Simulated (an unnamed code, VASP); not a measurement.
# BN: VASP beside the unnamed code

One calculation is typed for both programs; each brings its own data sets and cutoff. How far apart do they land?

Program: the unnamed code. Level of theory: plane waves, with VASP 6.6.1 beside it; single point at PBEsol and single point at PBE. Results are calculated unless marked as measured.

**1. Set-up**

Symmetry: P6_3/mmc, No. 194, hexagonal system. Conventional cell: a = 2.504 Å, b = 2.504 Å, c = 6.661 Å, α = 90.00°, β = 90.00°, γ = 120.00°. Nearest to N lie 3 B at 1.45 Å. Nearest to B lie 3 N at 1.45 Å. Farther neighbours and most contacts between anions are not listed.

Coordinates:

```
N B
1.0
     2.50399    0.00000    0.00000
    -1.25199    2.16852    0.00000
     0.00000    0.00000    6.66120
N B
2 2
Direct
  0.66667 0.33333 0.25000
  0.33333 0.66667 0.75000
  0.66667 0.33333 0.75000
  0.33333 0.66667 0.25000
```

**2. VASP: single point, PBEsol**

A single point gives forces, pressure and levels at one fixed geometry, so differences don't come from the geometry; what else differs is listed under the comparison.

Lines of VASP's logs that name or quote its potential files are left out.

Contents of INCAR:

```
SYSTEM = BN
PREC = Accurate
ENCUT = 520
EDIFF = 1E-05
NELM = 100
ISMEAR = 0
SIGMA = 0.05
LREAL = .FALSE.
ALGO = Normal
GGA = PS
NBANDS = 14
LORBIT = 11
LWAVE = .FALSE.
LCHARG = .FALSE.
KPAR = 8
```

Contents of POSCAR:

```
BN
1.0
    2.5039900000      0.0000000000      0.0000000000
   -1.2519950000      2.1685189508      0.0000000000
    0.0000000000      0.0000000000      6.6612000000
N B
2 2
Direct
    0.6666666667      0.3333333333      0.2500000000
    0.3333333333      0.6666666667      0.7500000000
    0.6666666667      0.3333333333      0.7500000000
    0.3333333333      0.6666666667      0.2500000000
```

Contents of KPOINTS:

```
Automatic mesh
0
Gamma
10 10 4
0 0 0
```

PAW data sets: N and B (PBE family, release 64).

On the command line:

```
$ mpirun -np 8 vasp_std
```

Numbers of over 12 decimals in the logs are rounded to 6 here.

The log of the run:

```text
[banner, memory and clock lines left out]
running    8 mpi-ranks, on    1 nodes
 distrk:  each k-point on    1 cores,    8 groups
 distr:  one band on    1 cores,    1 groups

 POSCAR found type information on POSCAR N B
 POSCAR found :  2 types and       4 ions
|                                                                             |
|           W    W    AA    RRRRR   N    N  II  N    N   GGGG   !!!           |
|           W    W   A  A   R    R  NN   N  II  NN   N  G    G  !!!           |
|           W    W  A    A  R    R  N N  N  II  N N  N  G       !!!           |
|           W WW W  AAAAAA  RRRRR   N  N N  II  N  N N  G  GGG   !            |
|           WW  WW  A    A  R   R   N   NN  II  N   NN  G    G                |
|           W    W  A    A  R    R  N    N  II  N    N   GGGG   !!!           |
|                                                                             |
|     For optimal performance we recommend to set                             |
|       NCORE = 2 up to number-of-cores-per-socket                            |
|     NCORE specifies how many cores store one orbital (NPAR=cpu/NCORE).      |
|     This setting can greatly improve the performance of VASP for DFT.       |
|     The default, NCORE=1 might be grossly inefficient on modern             |
|     multi-core architectures or massively parallel machines. Do your        |
|     Unfortunately you need to use the default for GW and RPA                |
|     calculations (for HF NCORE is supported but not extensively tested      |
|     yet).                                                                   |
|                                                                             |

|                                                                             |
|               ----> ADVICE to this user running VASP <----                  |
|                                                                             |
|     You enforced a specific xc type in the INCAR file but a different       |
|     [... a line on the potential file left out ...]
|     I HOPE YOU KNOW WHAT YOU ARE DOING!                                     |
|                                                                             |

 LDA part: xc-table for (Slater+PW92), standard interpolation
 POSCAR, INCAR and KPOINTS ok, starting setup
 FFT: planning ... GRIDC
 FFT: planning ... GRID_SOFT
 FFT: planning ... GRID
 WAVECAR not read
 entering main loop
       N       E                     dE             d eps       ncg     rms          rms(c)
DAV:   1     0.567645357333E+02    0.56765E+02   -0.82167E+03  1176   0.106E+03
DAV:   2    -0.360053193672E+02   -0.92770E+02   -0.84001E+02  1678   0.241E+02
DAV:   3    -0.399667001597E+02   -0.39614E+01   -0.39380E+01  1494   0.515E+01
DAV:   6    -0.369399367811E+02    0.30608E+01   -0.59345E+00  1434   0.191E+01    0.505E+00
DAV:   7    -0.366440468210E+02    0.29589E+00   -0.48672E-01  1470   0.563E+00    0.308E+00
DAV:   8    -0.365595093160E+02    0.84538E-01   -0.24383E-01  1356   0.347E+00    0.425E-01
DAV:   9    -0.365558129648E+02    0.36964E-02   -0.13447E-02  1332   0.954E-01    0.175E-01
DAV:  10    -0.365564171685E+02   -0.60420E-03   -0.10224E-03  1344   0.249E-01    0.296E-02
DAV:  11    -0.365564957014E+02   -0.78533E-04   -0.77574E-05  1404   0.750E-02    0.211E-02
DAV:  12    -0.365564999340E+02   -0.42326E-05   -0.20154E-05  1278   0.345E-02
   1 F= -.36556500E+02 E0= -.36556500E+02  d E =-.430054E-16
```

From OUTCAR (step 2):

```text
ion  position               nearest neighbor table
   1  0.667  0.333  0.250-   4 1.45   4 1.45   4 1.45
   2  0.333  0.667  0.750-   3 1.45   3 1.45   3 1.45
   3  0.667  0.333  0.750-   2 1.45   2 1.45   2 1.45
   4  0.333  0.667  0.250-   1 1.45   1 1.45   1 1.45

  LATTYP: Found a hexagonal cell.
 ALAT       =     2.5039900000
 C/A-ratio  =     2.6602342661

 Subroutine GETGRP returns: Found 24 space group operations
 (whereof 12 operations were pure point group operations)

The static configuration has the point symmetry D_3d.
 The point group associated with its full space group is D_6h.

 Found     42 irreducible k-points:

   k-points           NKPTS =     42   k-points in BZ     NKDIM =     42   number of bands    NBANDS=     14

   dimension x,y,z NGX =    20 NGY =   20 NGZ =   50
   dimension x,y,z NGXF=    40 NGYF=   40 NGZF=  100

   ENCUT  =  520.0 eV  38.22 Ry    6.18 a.u.   4.66  4.66 12.39*2*pi/ulx,y,z

   NELECT =      16.0000    total number of electrons

 k-points in reciprocal lattice and weights: Automatic mesh
   0.00000000  0.00000000  0.00000000       0.003
   0.10000000 -0.00000000  0.00000000       0.015
   0.20000000 -0.00000000  0.00000000       0.015
   0.30000000  0.00000000  0.00000000       0.015
   0.40000000 -0.00000000  0.00000000       0.015
   0.50000000 -0.00000000  0.00000000       0.007
   0.10000000  0.10000000  0.00000000       0.015
   0.20000000  0.10000000  0.00000000       0.030
   0.30000000  0.10000000  0.00000000       0.030
[...]
0.40000000  0.20000000  0.50000000       0.015
   0.30000000  0.30000000  0.50000000       0.015

 average (electrostatic) potential at core
       1 -64.9483       2 -64.9483       3 -29.0664       4 -29.0664

 E-fermi :   2.4772

 k-point     1 :       0.0000    0.0000    0.0000
  band No.  band energies     occupation
    ...
      4      -1.9756      2.00000
      5       0.8635      2.00000
      6       0.8635      2.00000
      7       0.9000      2.00000
      8       0.9000      2.00000
      9       7.1997      0.00000
     10      12.3021      0.00000
     11      13.6817      0.00000
     12      13.6817      0.00000
     13      13.8054      0.00000
    ...

 k-point     2 :       0.1000   -0.0000    0.0000
  band No.  band energies     occupation
    ...
      4      -1.7334      2.00000
      5       0.0730      2.00000
      6       0.1043      2.00000
      7       0.4940      2.00000
      8       0.5365      2.00000
      9       7.5499      0.00000
     10      12.1777      0.00000
     11      13.4376      0.00000
     12      13.6918      0.00000
     13      14.4190      0.00000
    ...

 k-point     3 :       0.2000   -0.0000    0.0000
  band No.  band energies     occupation
    ...
      4      -1.8182      2.00000
      5      -1.7718      2.00000
      6      -1.0289      2.00000
      7      -0.3345      2.00000
      8      -0.2825      2.00000
      9       8.4441      0.00000
     10      11.5562      0.00000
     11      12.5427      0.00000
     12      12.9271      0.00000
     13      13.5619      0.00000
    ...

  Total        0.2002362      0.2002362      0.1577444      0.0000000     -0.0000000      0.0000000
  in kB        8.8696188      8.8696188      6.9874095      0.0000000     -0.0000000      0.0000000
  external PRESSURE =       8.2422157 kB  Pullay stress =       0.0000000 kB

  energy-cutoff  :      520.00
  volume of cell :       36.17
      direct lattice vectors                 reciprocal lattice vectors
     2.503990000  0.000000000  0.000000000     0.399362617  0.230572115  0.000000000
    -1.251995000  2.168518951  0.000000000     0.000000000  0.461144229  0.000000000
     0.000000000  0.000000000  6.661200000     0.000000000  0.000000000  0.150123101

 POSITION                                       TOTAL-FORCE (eV/Angst)
 -----------------------------------------------------------------------------------
      1.25200      0.72284      1.66530        -0.000000     -0.000000      0.000000
     -0.00000      1.44568      4.99590         0.000000      0.000000      0.000000
      1.25200      0.72284      4.99590        -0.000000     -0.000000      0.000000
     -0.00000      1.44568      1.66530         0.000000      0.000000      0.000000
 -----------------------------------------------------------------------------------
    total drift:                               -0.000000      0.000000      0.000000

  FREE ENERGIE OF THE ION-ELECTRON SYSTEM (eV)
  ---------------------------------------------------
  free  energy   TOTEN  =       -36.5564999340 eV

  energy  without entropy=      -36.5564999340  energy(sigma->0) =      -36.55649993

 total charge
# of ion       s       p       d       tot
------------------------------------------
    1        1.221   2.788   0.000   4.008
    2        1.221   2.788   0.000   4.008
    3        0.743   1.426   0.000   2.168
    4        0.743   1.426   0.000   2.168
--------------------------------------------------
tot          3.926   8.427   0.000  12.353

[... 3 further parts left out ...]
```

The run ends at a pressure of 0.82 GPa.

**3. The unnamed code: single point, PBEsol**

The unnamed code runs on its default PAW (the set named soft_2) files.

The same cell, functional, mesh and smearing now go to the unnamed code, which takes its cutoff from its data sets.

Contents of input.yaml:

```yaml
crystal:
  lattice:
    - [2.50399, 0.0, 0.0]
    - [-1.251995, 2.1685189508, 0.0]
    - [0.0, 0.0, 6.6612]
  atoms:
    - { symbol: "N", position: [0.6666666667, 0.3333333333, 0.25] }
    - { symbol: "N", position: [0.3333333333, 0.6666666667, 0.75] }
    - { symbol: B, position: [0.6666666667, 0.3333333333, 0.75] }
    - { symbol: B, position: [0.3333333333, 0.6666666667, 0.25] }
hamiltonian:
  xc: pbesol
  pseudopotentials: { kind: paw }
kpoints:
  mp_grid: { grid: [10, 10, 4] }
scf:
  occupations: { method: gaussian, width: 0.05 }
  n_extra_bands: 5
output:
  forces: true
  stress: true
  eigenvalues: true
```

On the command line:

```
$ dft run input.yaml --threads 2 --pin off --max-ram 4608MiB --backend cpu --events-out ev --progress --plain --runs-dir out
```

The log of the run:

```text
scf.n_extra_bands = 5 over 8 filled bands (N_el = 16.0): the run solves 13 bands
Engine: dft, aarch64-unknown-linux-gnu
Pseudopotentials: kind: paw
Pseudopotential: N, paw, valence charge 5, recommended cutoff 420 eV (normal), N.paw
Pseudopotential: B, paw, valence charge 3, recommended cutoff 420 eV (normal), B.paw
Functional definition: PBEsol
  exchange = pbesol_x
  correlation = pbesol_c
Crystal: 4 atoms, lattice volume = 36.170 Å³
Basis set: ecut = 420 eV, 713 PW (Γ), exchange–correlation on 36×36×90 points (8 copies of the dense FFT grid, shifted against one another)
Bands: 13, of which v1, the nominal top of the filled ones, is band 8 counted from 1 (7 counted from 0)
Symmetry: 24 space group operations
Space group: P63/mmc (ITA 194), of the structure as read, at distance tolerance 3.3e-5 Å
k-points: 42 of 400
Non-local potential: N, projectors of the file, l = 0: 2, l = 1: 2, l = 2: 1
Non-local potential: B, projectors of the file, l = 0: 2, l = 1: 2, l = 2: 1
PAW form: soft (Blöchl's): semilocal exchange-correlation on the pseudo side does not see the compensation charge
PAW frozen core: N, regenerated for the run's functional, and the local potential with it (the file was generated under x = pbe(κ = 0.804, μ = 0.219515), c = pbe(β = 0.066725))
PAW frozen core: B, regenerated for the run's functional, and the local potential with it (the file was generated under x = pbe(κ = 0.804, μ = 0.219515), c = pbe(β = 0.066725))
PAW one-centre angular grid: N, 110 points (default); XC on 64 Gauss nodes
PAW one-centre angular grid: B, 110 points (default); XC on 64 Gauss nodes
Initial density: superposition of atomic densities (neutral atoms: chi_scale 0, normalization atom), corrected by the library's trained network
Initial wavefunctions: pseudopotential atomic-orbital guess
Functional: x = pbesol(κ = 0.804, μ = 0.123457), c = pbesol(β = 0.046)
SCF iter   1: F=—  HF=-1067.560486 eV  |F-HF|=—  |Δ(HF+E_count)|=         —  Δρ=8.61e-3  dr2=2.41e-2  ethr=1.77e-3  ⟨swp⟩=6.6  Hψ=3191  notcnv=0
preconditioner: auto → none  [insulator: Δε(μ)=4.040 eV  Ē_g=16.418 eV  σ=0.050 eV  W_gap=1.00  n_scr=4 (ndim 8)  ℏωp=24.7 eV  f_vac=0.023  D(μ)=0.00/eV (n_scr^D=0)  ε∞_Penn≈3.3]
SCF iter   2: F=—  HF=-1067.554639 eV  |F-HF|=—  |Δ(HF+E_count)|=   5.85e-3  Δρ=3.04e-3  dr2=2.32e-3  ethr=1.51e-4  ⟨swp⟩=2.7  Hψ=1338  notcnv=0  defer=42
SCF iter   3: F=—  HF=-1067.554095 eV  |F-HF|=—  |Δ(HF+E_count)|=   5.45e-4  Δρ=8.39e-4  dr2=1.62e-4  ethr=1.45e-5  ⟨swp⟩=2.4  Hψ=846  notcnv=0  defer=42
SCF iter   4: F=—  HF=-1067.554177 eV  |F-HF|=—  |Δ(HF+E_count)|=   8.27e-5  Δρ=1.34e-4  dr2=2.77e-6  ethr=1.01e-6  ⟨swp⟩=2.7  Hψ=857  notcnv=0  defer=42
SCF iter   5: F=—  HF=-1067.554181 eV  |F-HF|=—  |Δ(HF+E_count)|=   3.21e-6  Δρ=1.30e-5  dr2=2.63e-8  ethr=1.73e-8  ⟨swp⟩=2.3  Hψ=782  notcnv=0  defer=42
SCF iter   6: F=-1067.554181 eV  HF=-1067.554181 eV  |F-HF|=6.14e-10  |Δ(HF+E_count)|=   6.04e-8  Δρ=8.78e-7  dr2=1.73e-10  ethr=1.64e-10  ⟨swp⟩=6.3  Hψ=2552  notcnv=0
SCF 1 converged in 6 iterations: F = -1067.554181 eV  dr2 = 1.73e-10
  greatest PAW one-centre occupation: 0.795 electrons in one spin orbital (limit 2), on the N atom at site 1 (counted from 0), in its partial waves of l = 0
SCF converged after 6 iterations
Free energy (F): -1067.554181 eV
Harris-Foulkes:  -1067.554181 eV  (|F-HF|=6.14e-10)
Internal energy: -1067.554181 eV  (E = F + TS)
E sigma→0 (E₀):  -1067.554181 eV
Fermi energy:    6.738893 eV
--- Per-component energies (eV) ---
  E_band       = -39.721239
  E_kinetic    = 365.571507
  E_local      = -694.072057  (includes V_loc(G=0)·N_el)
  E_nonlocal   = 116.002257
  E_hartree    = 223.046553
  E_xc         = -182.453183
  E_vxc        = -227.364654  (∫ρ·V_xc dr)
  E_paw        = -397.859852  (= ΣΔE_a)
  E_vpaw       = -45.951795  (= ΣTr[D̂ρ^β])
  E_aug_tail   = 0.000197  (compensation charges beyond the density's cutoff)
  E_ewald      = -497.875223
  E_core_change = 0.085620  (= ΣΔE_core)
  E_smearing   = -0.000000  (= −TS)
  E_closure    = 0.000000  (closes the sum)
  Σ components = -1067.554181   (vs F -1067.554181, Δ=0.00e0)
--- Forces (eV/Å), atoms counted from 1 ---
  atom   1  N      0.00000000     0.00000000    -0.00000000
  atom   2  N      0.00000000    -0.00000000     0.00000000
  atom   3  B     -0.00000000     0.00000000     0.00000000
  atom   4  B      0.00000000    -0.00000000    -0.00000000
  max |Σ_I F_I| component: 7.40e-17 eV/Å
--- Stress (GPa, compression-positive) ---
        0.235915      -0.000000       0.000000
        0.000000       0.235915       0.000000
        0.000000       0.000000       0.836207
  P = ⅓ Tr σ = 0.4360 GPa (4.360 kbar)
--- Band table (eV; the first three rows and the last of 42) ---
  k-point 0: bands = [... 4 lower, 3.3195, 3.3195, 3.3548, 3.3548, 9.6641, 14.7652, 16.1522, 16.1522, ... 1 higher]
  k-point 1: bands = [... 4 lower, 3.3249, 3.3249, 3.3503, 3.3503, 10.3699, 13.8616, 16.1701, 16.1701, ... 1 higher]
  k-point 2: bands = [... 4 lower, 3.3374, 3.3374, 3.3374, 3.3374, 12.0479, 12.0479, 16.2130, 16.2130, ... 1 higher]
  k-point 41: bands = [... 4 lower, -2.1813, -2.1813, 4.4317, 4.4317, 9.3640, 9.3640, 16.5201, 16.5201, ... 1 higher]
```

Run time: 0.91 s. Hardware: 2 threads of Arm Neoverse V1, shared host; peak memory 0.28 GiB.

The column dr2 measures how far the density is from self-consistency, as an energy; F and HF (Harris–Foulkes) agree once it is small.

The run ends at a pressure of 0.44 GPa.

**4. Differences**

Known differences besides the PAW data sets themselves: the cutoff is 420 eV in the unnamed code and 520 eV in VASP; the unnamed code makes its cores anew for this functional, VASP keeps those of its PBE data sets; VASP leaves aspherical gradient terms in its spheres out (LASPH is not set), the unnamed code keeps them. Total energies have different zeros and are not compared.

Compared:

| quantity | unnamed code | VASP | difference |
| --- | --- | --- | --- |
| pressure (GPa) | 0.44 | 0.82 | -0.39 |
| gap on the k mesh (eV) | 4.142 | 4.118 | +0.024 |

The unnamed code's pressure holds a Pulay correction of 0.61 GPa; VASP's holds none.

**5. VASP: relaxation, PBEsol**

This run makes the geometry at which the two programs are then compared. The cell compared in this pair holds 38.15 Å³, against 36.17 Å³ for the pair before.

Contents of INCAR:

```
SYSTEM = BN
PREC = Accurate
ENCUT = 520
EDIFF = 1E-06
NELM = 100
ISMEAR = 0
SIGMA = 0.03
LREAL = .FALSE.
ALGO = Normal
GGA = PS
NBANDS = 14
LORBIT = 11
LWAVE = .FALSE.
LCHARG = .FALSE.
KPAR = 8
IBRION = 2
NSW = 30
ISIF = 4
EDIFFG = -0.01
```

Contents of POSCAR:

```
BN
1.0
    2.5181479227      0.0000000000      0.0000000000
   -1.2590739613      2.1807800716      0.0000000000
    0.0000000000      0.0000000000      6.9463677821
N B
2 2
Direct
    0.6666666667      0.3333333333      0.2500000000
    0.3333333333      0.6666666667      0.7500000000
    0.6666666667      0.3333333333      0.7500000000
    0.3333333333      0.6666666667      0.2500000000
```

KPOINTS is that of step 2.

On the command line:

```
$ mpirun -np 8 vasp_std
```

The log of the run:

```text
[banner, memory and clock lines left out]
running    8 mpi-ranks, on    1 nodes
[...]
[... a notice as in an earlier step ...]

 [... a notice as in an earlier step ...]

 LDA part: xc-table for (Slater+PW92), standard interpolation
 POSCAR, INCAR and KPOINTS ok, starting setup
[...]
entering main loop
       N       E                     dE             d eps       ncg     rms          rms(c)
DAV:   1     0.567125539019E+02    0.56713E+02   -0.79594E+03  1176   0.105E+03
DAV:   2    -0.357387741124E+02   -0.92451E+02   -0.81629E+02  1692   0.237E+02
DAV:   3    -0.399027808315E+02   -0.41640E+01   -0.41316E+01  1554   0.510E+01
DAV:   4    -0.399380024449E+02   -0.35222E-01   -0.35215E-01  1392   0.527E+00
[...]
DAV:  11    -0.365558645672E+02   -0.11137E-03   -0.97190E-05  1428   0.816E-02    0.221E-02
DAV:  12    -0.365558698320E+02   -0.52647E-05   -0.24684E-05  1326   0.374E-02    0.256E-03
DAV:  13    -0.365558699627E+02   -0.13073E-06   -0.73450E-07  1194   0.722E-03
   1 F= -.36555870E+02 E0= -.36555870E+02  d E =-.365559E+02
[...]
N       E                     dE             d eps       ncg     rms          rms(c)
DAV:   1    -0.365782690402E+02   -0.22399E-01   -0.72341E-01  1194   0.672E+00    0.549E-01
DAV:   2    -0.365667650235E+02    0.11504E-01   -0.13061E-02  1386   0.906E-01    0.312E-01
DAV:   3    -0.365615839476E+02    0.51811E-02   -0.90780E-03  1464   0.664E-01    0.736E-02
DAV:   4    -0.365615315263E+02    0.52421E-04   -0.42385E-04  1362   0.182E-01    0.224E-02
DAV:   5    -0.365615309037E+02    0.62259E-06   -0.10395E-04  1404   0.802E-02    0.201E-02
DAV:   6    -0.365615276840E+02    0.32197E-05   -0.16585E-05  1410   0.356E-02    0.434E-03
DAV:   7    -0.365615286693E+02   -0.98526E-06   -0.34962E-06  1398   0.149E-02
   2 F= -.36561529E+02 E0= -.36561529E+02  d E =-.565871E-02
 trial-energy change:   -0.005659  1 .order   -0.005677   -0.011155   -0.000200
 step:   1.0182(harm=  1.0182)  dis= 0.00000  next Energy=   -36.561549 (dE=-0.568E-02)
 reached required accuracy - stopping structural energy minimisation
```

Hardware: 8 MPI ranks of Intel Xeon 6975P-C (Granite Rapids), shared host.

OUTCAR, selected parts (step 5):

```text
  Total       -0.0426009     -0.0426009     -0.0215047     -0.0000000     -0.0000000      0.0000000
  in kB       -1.7892793     -1.7892793     -0.9032200     -0.0000000     -0.0000000      0.0000000
  external PRESSURE =      -1.4939262 kB  Pullay stress =       0.0000000 kB

 POSITION                                       TOTAL-FORCE (eV/Angst)
 -----------------------------------------------------------------------------------
      1.25314      0.72350      1.75308         0.000000     -0.000000      0.000000
     -0.00000      1.44700      5.25923        -0.000000      0.000000      0.000000
      1.25314      0.72350      5.25923         0.000000      0.000000      0.000000
     -0.00000      1.44700      1.75308        -0.000000     -0.000000      0.000000
 -----------------------------------------------------------------------------------
    total drift:                                0.000000     -0.000000      0.000000

  FREE ENERGIE OF THE ION-ELECTRON SYSTEM (eV)
  ---------------------------------------------------
  free  energy   TOTEN  =       -36.5615286693 eV

  energy  without entropy=      -36.5615286693  energy(sigma->0) =      -36.56152867

 reached required accuracy - stopping structural energy minimisation

[... 1 part as in an earlier step ...]

[... 2 further parts left out ...]
[key lines of the parts left out:]
E-fermi :   1.9591
```

The run keeps the 24 symmetry operations of its start, so it cannot find a distortion of lower symmetry.

[end of part 1 of 2]

[Lines on the potential files, build, host, timing and source positions are cut from VASP's logs without a mark.]

[Logs are printed without paths, hosts, clocks, repeated set-up lines and the standing remarks that a program may print on its own settings, such as how far it seeks lower states.]

[Hosts, paths, dates, database ids (printed as entryN), source tags and the programs' standing remarks are cut or masked in the printed files.]
